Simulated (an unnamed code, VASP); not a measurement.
# ZnS: VASP beside the unnamed code, part 2 of 2

Wanted: the spread between two codes on one cell, functional and k mesh. The structure shown is the end of the unnamed-code relaxation below.

VASP 6.6.1 and the unnamed code.

So far. Step 3 (VASP: single point, PBE, pair 1): The run ends at a pressure of 0.33 GPa.

## (6) VASP: single point, PBE, pair 2 (continued)

Level of this step: PBE; plane waves and PAW (S, Zn) (VASP).

Numbers of over 12 decimals in the logs are rounded to 6 here.

OUTCAR, selected parts (step 6):

```text
  Total        0.0391417      0.0391417      0.3048383      0.0000000      0.0000000     -0.0000000
  in kB        1.5634382      1.5634382     12.1761792      0.0000000      0.0000000     -0.0000000
  external PRESSURE =       5.1010185 kB  Pullay stress =       0.0000000 kB

 POSITION                                       TOTAL-FORCE (eV/Angst)
 -----------------------------------------------------------------------------------
      0.00000      0.00000      0.00000        -0.000000      0.000000      0.000000
      4.11308      4.11308      4.00109         0.000000     -0.000000     -0.000000
 -----------------------------------------------------------------------------------
    total drift:                                0.000001      0.000001     -0.000000

  FREE ENERGIE OF THE ION-ELECTRON SYSTEM (eV)
  ---------------------------------------------------
  free  energy   TOTEN  =        -6.8494313284 eV

  energy  without entropy=       -6.8494313284  energy(sigma->0) =       -6.84943133

[... 1 part as in an earlier step ...]

[... 2 further parts left out ...]
[key lines of the parts left out:]
E-fermi :   3.0028
```

The run ends at a pressure of 0.51 GPa.

## (7) Comparison

Both answers:

| quantity | unnamed code | VASP | difference |
| --- | --- | --- | --- |
| pressure (GPa) | 0.36 | 0.51 | -0.15 |
| gap on the k mesh (eV) | 1.971 | 1.980 | -0.008 |

A gap on the mesh is an upper bound, since the band edges may lie between its points.

## (8) the unnamed code: relaxation, PBE

This run makes the geometry at which the two programs are then compared. The cell compared in this pair holds 40.00 Å³, against 40.11 Å³ for the pair before.

The structure compared here is the end of the unnamed-code relaxation.

Input file input.yaml:

```yaml
crystal:
  lattice:
    - [0.0, 2.7420535377, 2.6401759296]
    - [2.7420535377, 0.0, 2.6401759296]
    - [2.7420535377, 2.7420535377, 0.0]
  atoms:
    - { symbol: S, position: [0.0, 0.0, 0.0] }
    - { symbol: Zn, position: [0.75, 0.75, 0.75] }
  conventional_axes: [[-1, 1, 1], [1, -1, 1], [1, 1, -1]]
kpoints:
  mp_grid: { grid: [12, 12, 12] }
hamiltonian:
  xc: pbe
  pseudopotentials: { kind: paw, paw: { folder: soft_1 } }
scf:
  occupations: { method: fixed }
output:
  forces: true
  stress: true
  eigenvalues: true
relax:
  adjacent_minimum: "off"
  f_tol: 0.001
  max_steps: 60
  cell: { stress_tol: 0.01, fix: [c, angles] }
```

Command:

```sh
$ dft run input.yaml --threads 4 --pin off --max-ram 10240MiB --backend cpu --events-out ev --progress --plain --runs-dir out
```

Log:

```text
[...]
Crystal: 2 atoms, lattice volume = 39.702 Å³
Basis set: ecut = 420 eV, 773 PW (Γ), exchange–correlation on 54×54×54 points (8 copies of the dense FFT grid, shifted against one another)
Bands: 13, of which v1, the nominal top of the filled ones, is band 9 counted from 1 (8 counted from 0)
Symmetry: 8 space group operations
[...]
k-points: 163 of 1728 (time reversal used)
[...]
k-point 162: bands = [... 5 lower, 0.0449, 1.2522, 3.2824, 3.2824, 8.8993, 9.3926, 16.7424, 17.3810]
--- Relaxed structure (3 steps of the walk, 3 accepted, 1 SCFs on fresh bases) ---
[...]
cell:  # Å, volume = 40.0048 Å³
    - [0, 2.752482, 2.6401759296]
    - [2.752482, 0, 2.6401759296]
    - [2.752482, 2.752482, 0]
  atoms:
    - { symbol: S, position: [0, 0, 0] }
    - { symbol: Zn, position: [0.750000, 0.750000, 0.750000] }
[key lines of the parts left out:]
SCF converged after 7 iterations
Free energy (F): -4222.729978 eV
Fermi energy:    5.678549 eV
P = ⅓ Tr σ = 0.5286 GPa (5.286 kbar)
```

The job ended after 15 s (4 threads of Intel Xeon Platinum 8259CL at 2.50GHz (Skylake/Cascade Lake), shared host; peak memory 0.46 GiB).

## (9) VASP: single point, PBE, pair 3

The same cell, functional and mesh now go to VASP, with its own data sets.

Input file INCAR:

```
SYSTEM = ZnS
PREC = Accurate
ENCUT = 500
EDIFF = 1E-06
NELM = 120
ISMEAR = 0
SIGMA = 0.01
LREAL = .FALSE.
ALGO = Normal
GGA = PE
NBANDS = 15
LORBIT = 11
LWAVE = .FALSE.
LCHARG = .FALSE.
ISIF = 2
LASPH = .TRUE.
GGA_COMPAT = .FALSE.
EFERMI = MIDGAP
KPAR = 2
```

Input file POSCAR:

```
ZnS
1.0
    0.0000000000      2.7524821220      2.6401759296
    2.7524821220      0.0000000000      2.6401759296
    2.7524821220      2.7524821220      0.0000000000
S Zn
1 1
Direct
    0.0000000000      0.0000000000      0.0000000000
    0.7500000000      0.7500000000      0.7500000000
```

Input file KPOINTS:

```
Automatic mesh
0
Gamma
12 12 12
0 0 0
```

PAW data sets: S and Zn (PBE family, release 64).

Command:

```sh
$ mpirun -np 2 vasp_std
```

Log:

```text
[... set-up lines as in an earlier step ...]
 entering main loop
       N       E                     dE             d eps       ncg     rms          rms(c)
DAV:   1     0.811245046510E+02    0.81125E+02   -0.84346E+03  4898   0.137E+03
DAV:   2    -0.199213633249E+01   -0.83117E+02   -0.77942E+02  5548   0.260E+02
DAV:   3    -0.721950021828E+01   -0.52274E+01   -0.52004E+01  6136   0.624E+01
DAV:   4    -0.727341639512E+01   -0.53916E-01   -0.53901E-01  5891   0.667E+00
[...]
DAV:  10    -0.684595180715E+01   -0.16593E-03   -0.19313E-04  5689   0.141E-01    0.507E-02
DAV:  11    -0.684594912821E+01    0.26789E-05   -0.32035E-05  6227   0.886E-02    0.609E-03
DAV:  12    -0.684594996334E+01   -0.83514E-06   -0.37386E-06  5673   0.232E-02
   1 F= -.68459500E+01 E0= -.68459500E+01  d E =0.000000E+00
```

From OUTCAR (step 9):

```text
  Total        0.0393090      0.0393090      0.4287190      0.0000000      0.0000000      0.0000000
  in kB        1.5743109      1.5743109     17.1700438      0.0000000      0.0000000      0.0000000
  external PRESSURE =       6.7728885 kB  Pullay stress =       0.0000000 kB

 POSITION                                       TOTAL-FORCE (eV/Angst)
 -----------------------------------------------------------------------------------
      0.00000      0.00000      0.00000        -0.000000     -0.000000     -0.000000
      4.12872      4.12872      3.96026         0.000000      0.000000      0.000000
 -----------------------------------------------------------------------------------
    total drift:                                0.000001      0.000001     -0.000000

  FREE ENERGIE OF THE ION-ELECTRON SYSTEM (eV)
  ---------------------------------------------------
  free  energy   TOTEN  =        -6.8459499633 eV

  energy  without entropy=       -6.8459499633  energy(sigma->0) =       -6.84594996

[... 1 part as in an earlier step ...]

[... 2 further parts left out ...]
[key lines of the parts left out:]
E-fermi :   3.0443
```

The run ends at a pressure of 0.68 GPa.

## (10) Differences

The two programs side by side:

| quantity | unnamed code | VASP | difference |
| --- | --- | --- | --- |
| pressure (GPa) | 0.53 | 0.68 | -0.15 |
| gap on the k mesh (eV) | 1.952 | 1.960 | -0.009 |

A gap on the mesh is an upper bound, since the band edges may lie between its points.

## (11) Outcome

```yaml
difference_in_gap_on_the_k_mesh_single_point_pbe_pair_1: -0.0078 eV
difference_in_gap_on_the_k_mesh_single_point_pbe_pair_2: -0.0082 eV
difference_in_gap_on_the_k_mesh_single_point_pbe_pair_3: -0.0085 eV
```

The difference in gap on the k mesh is -0.0085 eV (single point, PBE, pair 3), within the 0.08 eV picked in this series as the mark of a large difference. 5 further pairs of this series are not shown here. Such differences can come from data sets, numerical settings and the points named under the comparisons, not from the functional's error against experiment.

[Lines on the potential files, build, host, timing and source positions are cut from VASP's logs without a mark.]

[Logs are printed without paths, hosts, clocks, repeated set-up lines and the standing remarks that a program may print on its own settings, such as how far it seeks lower states.]

[Hosts, paths, dates, database ids (printed as entryN), source tags and the programs' standing remarks are cut or masked in the printed files.]

[VASP runs that did not converge can be left out without a line of their own.]
